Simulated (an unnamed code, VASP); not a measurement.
# Cross-check of ZnIn2Ga2O7 (glassy ZnIn2Ga2O7) between VASP and the unnamed code

Wanted: the spread between two codes on one cell, functional and k mesh. Of the first pair: The structure shown is the start of the unnamed-code relaxation below; VASP solves that cell, so the two are compared at the walk's first step.

Program: the unnamed code. Level of theory: plane waves, with VASP 6.6.1 beside it; LDA. Results are calculated unless marked as measured.

### Step 1. The structure

The cell holds 180 atoms: 30 Ga, 30 In, 105 O and 15 Zn. Its edges and angles: a = 12.376 Å, b = 12.694 Å, c = 12.657 Å, α = 91.0°, β = 90.7°, γ = 89.5°. As first built, before any earlier steps moved the atoms or strained the cell (in the runner's words): 180 atoms (30 Fe, 30 Sc, 105 O, 15 Zn) placed at random at 4.03 g/cm^3, melted at 4500 K for 20 ps at fixed volume with the Morse and Coulomb pair potential with partial charges (Pedone, Malavasi, Menziani, Cormack and Segre, J. Phys. Chem. B 110, 11780 (2006)). Quenched from 4500 K to 300 K at 20 K/ps and fixed volume, held 5 ps. Then Fe was replaced by Ga, Sc was replaced by In (the potential has no terms for the new elements, so the cell is a start for a DFT relaxation).

### Step 2. The unnamed code: relaxation, LDA

The unnamed code runs on its default PAW (the set named soft_2) files.

The two programs are compared at the cell with which this relaxation starts, whose forces are those of its first step.

File input.yaml:

```yaml
crystal:
  lattice:
    - [12.37577, 0.05453, -0.07682]
    - [0.05453, 12.69381, -0.10636]
    - [-0.07682, -0.10636, 12.65612]
  atoms:
    - { symbol: Ga, position: [0.26491, 0.63098, 0.77752] }
    - { symbol: Ga, position: [0.47284, 0.07713, 0.88517] }
    - { symbol: Ga, position: [0.29943, 0.87533, 0.16117] }
    - { symbol: Ga, position: [0.04524, 0.99561, 0.90611] }
    - { symbol: Ga, position: [0.84932, 0.24696, 0.09039] }
    - { symbol: Ga, position: [0.35434, 0.67375, 0.00436] }
    - { symbol: Ga, position: [0.49516, 0.89169, 0.0275] }
    - { symbol: Ga, position: [0.06149, 0.80206, 0.7345] }
    - { symbol: Ga, position: [0.66113, 0.11758, 0.69074] }
    - { symbol: Ga, position: [0.72438, 0.90923, 0.50509] }
    - { symbol: Ga, position: [0.3199, 0.91808, 0.4018] }
    - { symbol: Ga, position: [0.91113, 0.06445, 0.24016] }
    - { symbol: Ga, position: [0.10987, 0.11491, 0.345] }
    - { symbol: Ga, position: [0.52186, 0.01474, 0.4612] }
    - { symbol: Ga, position: [0.2604, 0.05184, 0.9866] }
    - { symbol: Ga, position: [0.27496, 0.25285, 0.18289] }
    - { symbol: Ga, position: [0.51181, 0.92223, 0.66415] }
    - { symbol: Ga, position: [0.70528, 0.01831, 0.32187] }
    - { symbol: Ga, position: [0.90945, 0.82986, 0.32441] }
    - { symbol: Ga, position: [0.95826, 0.68001, 0.14295] }
    - { symbol: Ga, position: [0.80005, 0.11937, 0.88406] }
    - { symbol: Ga, position: [0.69159, 0.75052, 0.69774] }
    - { symbol: Ga, position: [0.14136, 0.78022, 0.97866] }
    - { symbol: Ga, position: [0.73054, 0.6807, 0.32848] }
    - { symbol: Ga, position: [0.60852, 0.68282, 0.10147] }
    - { symbol: Ga, position: [0.04225, 0.2096, 0.87048] }
    - { symbol: Ga, position: [0.51047, 0.77197, 0.47404] }
    - { symbol: Ga, position: [0.53572, 0.87389, 0.26969] }
    - { symbol: Ga, position: [0.91098, 0.40516, 0.91907] }
    - { symbol: Ga, position: [0.92188, 0.30166, 0.33375] }
[... 144 atom lines left out ...]
    - { symbol: Zn, position: [0.04523, 0.59916, 0.90866] }
    - { symbol: Zn, position: [0.18768, 0.63116, 0.1591] }
    - { symbol: Zn, position: [0.81761, 0.61596, 0.97394] }
    - { symbol: Zn, position: [0.58115, 0.57689, 0.87893] }
    - { symbol: Zn, position: [0.60847, 0.39416, 0.67793] }
    - { symbol: Zn, position: [0.84217, 0.92865, 0.73712] }
kpoints:
  mp_grid: { grid: [1, 1, 1] }
hamiltonian:
  xc: lda
scf:
  occupations: { method: fermi_dirac, width: 0.05 }
output:
  forces: true
  eigenvalues: true
  stress: true
relax:
  f_tol: 0.05
  max_steps: 70
```

On the command line:

```bash
$ dft run input.yaml --threads 16 --pin off --max-ram 31232MiB --backend cpu --events-out ev --progress --plain --runs-dir out
```

Numbers of over 12 decimals in the logs are rounded to 6 here.

The program printed:

```text
Warning: output.stress: scf.convergence.dr2_threshold = 1e-7 eV (the SCF's general default) is looser than the 1.08e-8 eV advised for a printed stress (1e-10 eV for each atom of the cell: 180, of which 108 are counted). What an SCF threshold leaves in a stress goes as its square root, and in the free energy as the threshold itself, and one threshold admits the most on a small cell: [figures from the program's tests c [...]
Engine: dft, aarch64-unknown-linux-gnu
Pseudopotentials: kind: paw
Pseudopotential: Ga, paw, valence charge 13, recommended cutoff 420 eV (normal), Ga.paw
Pseudopotential: In, paw, valence charge 13, recommended cutoff 420 eV (normal), In.paw
Pseudopotential: O, paw, valence charge 6, recommended cutoff 420 eV (normal), O.paw
Pseudopotential: Zn, paw, valence charge 12, recommended cutoff 420 eV (normal), Zn.paw
Functional definition: SPW92
  exchange = slater_x
  correlation = pw_c
Crystal: 180 atoms, lattice volume = 1987.970 Å³
Basis set: ecut = 420 eV, 38885 PW (Γ)
Bands: 975, of which v1, the nominal top of the filled ones, is band 795 counted from 1 (794 counted from 0)
Symmetry: 1 space group operations
Space group: P1 (ITA 1), of the structure as read, at distance tolerance 1.3e-4 Å
k-points: 1
Non-local potential: Ga, projectors of the file, l = 0: 2, l = 1: 2, l = 2: 3, l = 3: 1
Non-local potential: In, projectors of the file, l = 0: 2, l = 1: 2, l = 2: 2, l = 3: 2
Non-local potential: O, projectors of the file, l = 0: 2, l = 1: 2, l = 2: 1
Non-local potential: Zn, projectors of the file, l = 0: 2, l = 1: 2, l = 2: 3, l = 3: 1
PAW form: soft (Blöchl's): semilocal exchange-correlation on the pseudo side does not see the compensation charge
PAW frozen core: Ga, regenerated for the run's functional, and the local potential with it (the file was generated under x = pbe(κ = 0.804, μ = 0.219515), c = pbe(β = 0.066725))
PAW frozen core: In, regenerated for the run's functional, and the local potential with it (the file was generated under x = pbe(κ = 0.804, μ = 0.219515), c = pbe(β = 0.066725))
PAW frozen core: O, regenerated for the run's functional, and the local potential with it (the file was generated under x = pbe(κ = 0.804, μ = 0.219515), c = pbe(β = 0.066725))
PAW frozen core: Zn, regenerated for the run's functional, and the local potential with it (the file was generated under x = pbe(κ = 0.804, μ = 0.219515), c = pbe(β = 0.066725))
PAW one-centre angular grid: Ga, 590 points (default); XC on 64 Gauss nodes
PAW one-centre angular grid: In, 590 points (default); XC on 64 Gauss nodes
PAW one-centre angular grid: O, 110 points (default); XC on 64 Gauss nodes
PAW one-centre angular grid: Zn, 590 points (default); XC on 64 Gauss nodes
Initial density: superposition of atomic densities (neutral atoms: chi_scale 0, normalization atom), corrected by the library's trained network
Initial wavefunctions: pseudopotential atomic-orbital guess
Functional: x = slater, c = lda
SCF iter   1: F=—  HF=-381941.390528 eV  |F-HF|=—  |Δ(HF+E_count)|=         —  Δρ=1.91e-2  dr2=5.97e0  ethr=1.77e-3  ⟨swp⟩=6.0  Hψ=3735  notcnv=0  defer=13
preconditioner: auto → Resta (q_TF=auto, 2.629 Å⁻¹)  ε∞=5.1  [insulator: Δε(μ)=1.323 eV  Ē_g=16.389 eV  σ=0.050 eV  W_gap=1.00  n_scr=612 (ndim 8)  ℏωp=33.2 eV  f_vac=0.056  D(μ)=0.00/eV (n_scr^D=0)  ε∞_Penn≈5.1]
SCF iter   2: F=—  HF=-381939.666408 eV  |F-HF|=—  |Δ(HF+E_count)|=    1.72e0  Δρ=4.63e-3  dr2=2.27e-1  ethr=3.75e-4  ⟨swp⟩=3.0  Hψ=1923  notcnv=0  defer=173
SCF iter   3: F=—  HF=-381939.596048 eV  |F-HF|=—  |Δ(HF+E_count)|=   7.04e-2  Δρ=2.09e-3  dr2=6.21e-2  ethr=1.43e-5  ⟨swp⟩=2.0  Hψ=1333  notcnv=0  defer=173
SCF iter   4: F=—  HF=-381939.582148 eV  |F-HF|=—  |Δ(HF+E_count)|=   1.39e-2  Δρ=7.07e-4  dr2=7.24e-3  ethr=3.91e-6  ⟨swp⟩=2.0  Hψ=1495  notcnv=0  defer=173
[...]
- { symbol: O, position: [0.594809, 0.240323, 0.637290] }
    - { symbol: O, position: [0.733526, 0.221343, 0.802110] }
    - { symbol: O, position: [0.358607, 0.214692, 0.310015] }
    - { symbol: O, position: [0.629330, 0.969954, 0.202877] }
    - { symbol: O, position: [0.046386, 0.746865, 0.860560] }
    - { symbol: O, position: [0.254176, 0.770789, 0.081196] }
    - { symbol: O, position: [0.558996, 0.186289, 0.173061] }
    - { symbol: O, position: [0.836280, 0.932480, 0.249521] }
    - { symbol: O, position: [0.276542, 0.555495, 0.063441] }
    - { symbol: O, position: [0.227575, 0.817145, 0.479556] }
    - { symbol: O, position: [0.268002, 0.131920, 0.626502] }
    - { symbol: O, position: [0.051088, 0.576664, 0.222465] }
    - { symbol: O, position: [0.784405, 0.545046, 0.383986] }
    - { symbol: O, position: [0.759608, 0.332878, 0.176834] }
    - { symbol: O, position: [0.602531, 0.653581, 0.419008] }
    - { symbol: O, position: [0.170560, 0.532955, 0.834486] }
    - { symbol: O, position: [0.381524, 0.718507, 0.727041] }
    - { symbol: O, position: [0.968527, 0.711368, 0.654136] }
    - { symbol: O, position: [0.741829, 0.192654, 0.00483488] }
    - { symbol: O, position: [0.936523, 0.107318, 0.876849] }
    - { symbol: O, position: [0.785361, 0.977122, -0.000701505] }
    - { symbol: O, position: [0.431717, 0.990456, 0.334243] }
    - { symbol: O, position: [0.164619, 0.177388, 0.235726] }
    - { symbol: O, position: [0.878948, 0.538401, 0.111052] }
[...]
- { symbol: O, position: [0.376188, 0.322681, 0.494459] }
    - { symbol: O, position: [0.603183, 0.122380, 0.378871] }
    - { symbol: O, position: [0.787160, 0.786560, 0.421589] }
    - { symbol: O, position: [0.355962, 0.520984, 0.717848] }
    - { symbol: O, position: [0.576975, 0.0075177, 0.974002] }
    - { symbol: O, position: [0.766754, 0.122429, 0.236757] }
    - { symbol: O, position: [0.387039, 0.965220, 0.953415] }
    - { symbol: O, position: [0.859149, 0.748971, 0.038354] }
    - { symbol: Zn, position: [0.055966, 0.375505, 0.515462] }
    - { symbol: Zn, position: [0.566691, 0.241156, 0.489601] }
    - { symbol: Zn, position: [0.914829, 0.824791, 0.910416] }
    - { symbol: Zn, position: [0.884886, 0.759900, 0.539230] }
    - { symbol: Zn, position: [0.467831, 0.113989, 0.265030] }
    - { symbol: Zn, position: [0.421684, 0.433407, 0.832137] }
    - { symbol: Zn, position: [0.292431, 0.258753, 0.852140] }
    - { symbol: Zn, position: [0.294108, 0.798925, 0.618330] }
    - { symbol: Zn, position: [0.073433, 0.927565, 0.150969] }
    - { symbol: Zn, position: [0.044581, 0.606857, 0.909582] }
    - { symbol: Zn, position: [0.184630, 0.637563, 0.155098] }
    - { symbol: Zn, position: [0.795506, 0.648851, 0.933624] }
    - { symbol: Zn, position: [0.577222, 0.582738, 0.875908] }
    - { symbol: Zn, position: [0.609660, 0.388562, 0.679565] }
    - { symbol: Zn, position: [0.876631, 0.991655, 0.691034] }
```

Elapsed: 8.3 min, on 16 threads of Arm Neoverse V1, shared host; peak memory 4.7 GiB.

In the SCF lines HF is the Harris–Foulkes energy and dr2 the Hartree energy of the density residual, in eV; the loop may stop once dr2 is under the threshold and the program's other checks hold. Hψ counts applications of the Hamiltonian.

### Step 3. VASP: single point, LDA, start cell, pair 1

The same cell, functional (in two slightly different forms), mesh and smearing now go to VASP, with its own data sets.

Lines of VASP's logs that name or quote its potential files are left out.

File INCAR:

```
SYSTEM = ZnIn2Ga2O7
PREC = Accurate
ENCUT = 520
EDIFF = 1E-06
NELM = 120
ISMEAR = -1
SIGMA = 0.05
LREAL = Auto
ALGO = Normal
GGA = PW92
NBANDS = 922
LORBIT = 11
LWAVE = .FALSE.
LCHARG = .FALSE.
ISIF = 2
LASPH = .TRUE.
GGA_COMPAT = .FALSE.
EFERMI = MIDGAP
```

File POSCAR:

```
ZnIn2Ga2O7
1.0
   12.3757700000      0.0545300000     -0.0768200000
    0.0545300000     12.6938100000     -0.1063600000
   -0.0768200000     -0.1063600000     12.6561200000
Ga In O Zn
30 30 105 15
Direct
    0.2649064701      0.6309808848      0.7775180104
    0.4728427375      0.0771291398      0.8851707502
    0.2994277730      0.8753332826      0.1611712349
    0.0452429912      0.9956118004      0.9061125240
    0.8493190340      0.2469629468      0.0903919738
    0.3543371765      0.6737489941      0.0043599559
    0.4951602195      0.8916884770      0.0275027571
    0.0614901655      0.8020577312      0.7345008213
    0.6611266318      0.1175782459      0.6907403983
    0.7243767796      0.9092322068      0.5050878596
    0.3198995704      0.9180767051      0.4017993922
    0.9111299072      0.0644533927      0.2401564036
    0.1098709045      0.1149066311      0.3450000278
    0.5218604889      0.0147391364      0.4611963996
    0.2604010713      0.0518390474      0.9865991798
    0.2749616231      0.2528522834      0.1828930131
    0.5118090421      0.9222314194      0.6641534455
    0.7052836169      0.0183061658      0.3218701254
    0.9094519802      0.8298620717      0.3244065504
    0.9582596169      0.6800125937      0.1429537365
    0.8000475108      0.1193732945      0.8840589528
    0.6915912456      0.7505232018      0.6977378286
    0.1413597070      0.7802213816      0.9786604108
    0.7305416458      0.6807019335      0.3284829527
    0.6085165109      0.6828217504      0.1014664178
    0.0422471653      0.2095967122      0.8704830654
    0.5104668340      0.7719733678      0.4740411081
    0.5357213563      0.8738882263      0.2696877768
    0.9109824981      0.4051562554      0.9190710972
    0.9218811631      0.3016610197      0.3337518589
[... 144 atom lines left out ...]
    0.0452279899      0.5991564957      0.9086592652
    0.1876816408      0.6311570167      0.1590967503
    0.8176080996      0.6159619739      0.9739416480
    0.5811486077      0.5768868927      0.8789266794
    0.6084700113      0.3941625710      0.6779301869
    0.8421687156      0.9286476255      0.7371189877
```

File KPOINTS:

```
Automatic mesh
0
Gamma
1 1 1
0 0 0
```

The projector-augmented-wave data sets are Ga_d, In_d, O and Zn (LDA family, release 64).

On the command line:

```bash
$ export OMP_NUM_THREADS=3
$ mpirun -np 1 vasp_gam
```

The program printed:

```text
[banner, memory and clock lines left out]
running    1 mpi-ranks, on    1 nodes
[...]
Offloading initialized ...    1 GPUs detected
[...]
|                                                                             |
|               ----> ADVICE to this user running VASP <----                  |
|                                                                             |
|     You enforced a specific xc type in the INCAR file but a different       |
|     [... a line on the potential file left out ...]
|     I HOPE YOU KNOW WHAT YOU ARE DOING!                                     |
|                                                                             |

 LDA part: xc-table for (Slater(with rela. corr.)+PW92), standard interpolation
 POSCAR, INCAR and KPOINTS ok, starting setup
[...]
entering main loop
       N       E                     dE             d eps       ncg     rms          rms(c)
DAV:   1     0.442961340720E+05    0.44296E+05   -0.59564E+05  1844   0.331E+03
DAV:   2     0.111199048552E+05   -0.33176E+05   -0.31533E+05  1844   0.101E+03
DAV:   3     0.762426004487E+03   -0.10357E+05   -0.98189E+04  2148   0.418E+02
DAV:   4    -0.109448297895E+04   -0.18569E+04   -0.17958E+04  2152   0.185E+02
[...]
DAV:  44    -0.111814665716E+04    0.75614E-05   -0.88798E-05  2776   0.553E-02    0.128E-02
DAV:  45    -0.111814666286E+04   -0.57020E-05   -0.56820E-05  2136   0.128E-02    0.118E-02
DAV:  46    -0.111814666288E+04   -0.19856E-07   -0.10315E-06  1032   0.209E-03
   1 F= -.11181467E+04 E0= -.11181467E+04  d E =-.339293E-05
```

Parts of OUTCAR (step 3):

```text
  Total      177.4338476    170.7237083    182.2600014      2.3353245     -3.0583240     -0.9535965
  in kB      143.0003888    137.5924436    146.8899617      1.8821229     -2.4648145     -0.7685381
  external PRESSURE =     142.4942647 kB  Pullay stress =       0.0000000 kB

  FREE ENERGIE OF THE ION-ELECTRON SYSTEM (eV)
  ---------------------------------------------------
  free  energy   TOTEN  =     -1118.1466628833 eV

  energy  without entropy=    -1118.1466594904  energy(sigma->0) =    -1118.14666119

[... 3 further parts left out ...]
[key lines of the parts left out:]
E-fermi :   5.5884
```

The run ends at a pressure of 14.25 GPa, with forces up to 0.88 eV/Å.

### Step 4. Differences

Known differences besides the potentials themselves: the two LDA forms differ slightly; the cutoff is 420 eV in the unnamed code and 520 eV in VASP (PREC = Accurate, projectors in real space); VASP's log shows a relativistic correction to its local exchange, the unnamed code's none. Total energies have different zeros and are not compared.

Forces on 8 of the 180 atoms, those with the largest forces and the largest differences (eV/Å; atoms numbered as in POSCAR):

| atom | unnamed code x, y, z | VASP x, y, z |
| --- | --- | --- |
| O72 | 0.269, 0.590, 0.115 | 0.297, 0.672, 0.061 |
| O94 | 0.599, 0.298, -0.177 | 0.640, 0.331, -0.201 |
| O109 | -0.712, -0.022, -0.159 | -0.810, -0.067, -0.197 |
| O110 | -0.429, 0.184, 0.589 | -0.531, 0.169, 0.682 |
| O112 | 0.506, 0.040, 0.078 | 0.620, 0.095, 0.102 |
| O130 | -0.074, -0.507, -0.518 | -0.050, -0.550, -0.612 |
| O144 | -0.335, 0.665, -0.073 | -0.354, 0.754, -0.036 |
| O147 | 0.270, -0.645, 0.062 | 0.357, -0.737, 0.047 |

The forces differ by 34 meV/Å r.m.s., which is 16.1 % of the r.m.s. force of 0.213 eV/Å (both taken over all components).

(Continued in part 2 of 2.)

[Lines on the potential files, build, host, timing and source positions are cut from VASP's logs without a mark.]

[Logs are printed without paths, hosts, clocks, repeated set-up lines and the standing remarks that a program may print on its own settings, such as how far it seeks lower states.]

[Hosts, paths, dates, database ids (printed as entryN), source tags and the programs' standing remarks are cut or masked in the printed files.]

[VASP runs that did not converge can be left out without a line of their own.]
